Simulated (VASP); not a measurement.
Wanted: the native input for a VASP 6.6.1 run.

* Task: relaxation of cell and atoms
* Functional: LDA
* Potentials or basis: VASP PAW LDA potentials, release 64 (Cs_sv, Mg)
* Cutoff: 600 eV
* k mesh: 5 × 5 × 3
* Occupations: fermi-dirac, width 0.05 eV
* Spin: no spin polarisation
* Target pressure: 30 GPa
* Further INCAR settings: ALGO = Normal; EDIFF = 1e-07; IBRION = 2; EDIFFG = -0.01; NSW = 40; ISIF = 3
* Target pressure: 30 GPa

The structure of CsMg3 lies in POSCAR:

```
CsMg3
1.0
    3.7526040000      0.0000000000      0.0000000000
    0.0000000000      4.9007570000      0.0000000000
    0.0000000000      0.0000000000      8.4345170000
Cs Mg
1 3
Direct
    0.5000000000      0.0000000000      0.1375930000
    0.5000000000      0.5000000000      0.7490380000
    0.0000000000      0.5000000000      0.4491800000
    0.0000000000      0.0000000000      0.6641890000
```

The cell comes from a database or a generator and needn't be the stable form of this composition.

The input as run:

INCAR

```
SYSTEM = CsMg3
PREC     = Accurate       ! precision mode
ENCUT    = 600            ! plane-wave cutoff, eV
EDIFF    = 1E-7           ! SCF threshold, eV
ISMEAR   = -1             ! smearing method
SIGMA    = 0.05           ! smearing width, eV
LREAL    = .FALSE.        ! projectors in reciprocal space
LASPH    = .TRUE.         ! aspherical terms in the spheres
NELM     = 100            ! most SCF steps
ALGO     = Normal         ! electronic algorithm
ISIF     = 3              ! what is computed and relaxed
LWAVE    = .FALSE.        ! write WAVECAR
LCHARG   = .FALSE.        ! write CHGCAR
IBRION   = 2              ! ionic algorithm
NSW      = 40             ! ionic steps
EDIFFG   = -0.01          ! ionic threshold
PSTRESS  = 300
```

KPOINTS

```
regular mesh
0
G
  5 5 3
  0 0 0
```

Potentials or basis: VASP PAW LDA potentials, release 64 (Cs_sv, Mg).

Launch:

```sh
$ cat potpaw_LDA.64/Cs_sv/POTCAR potpaw_LDA.64/Mg/POTCAR > POTCAR
$ mpirun -np 1 vasp_std > vasp.out
```

It gave:

```yaml
Relaxed_volume: 17.71 Å³/atom
Relaxed_cell: a = 2.924 Å, b = 4.792 Å, c = 5.053 Å, α = 90.00°, β = 90.00°, γ = 90.00°
Space_group_after_relaxing_to_0.05_Å: Pmm2 (No. 25)
Energy_change_on_relaxing_the_enthalpy_is_what_falls: +780.8 meV/atom
Ionic_steps: 35
Pressure_after_relaxing: 30.0 GPa
Largest_force_after_relaxing: 0.009 eV/Å
Band_gap_on_the_k_mesh: none (metal or under the smearing width)
```

Caveat: the cell is relaxed towards a set pressure, so the enthalpy falls and the energy may rise; the volume moved by over 15 % at a fixed basis, so the end points are rough.

Wall time 8.1 min on 1 thread of Intel(R) Xeon(R) Platinum 8488C (Sapphire Rapids), with other jobs on the host, peak memory 0.26 GiB.
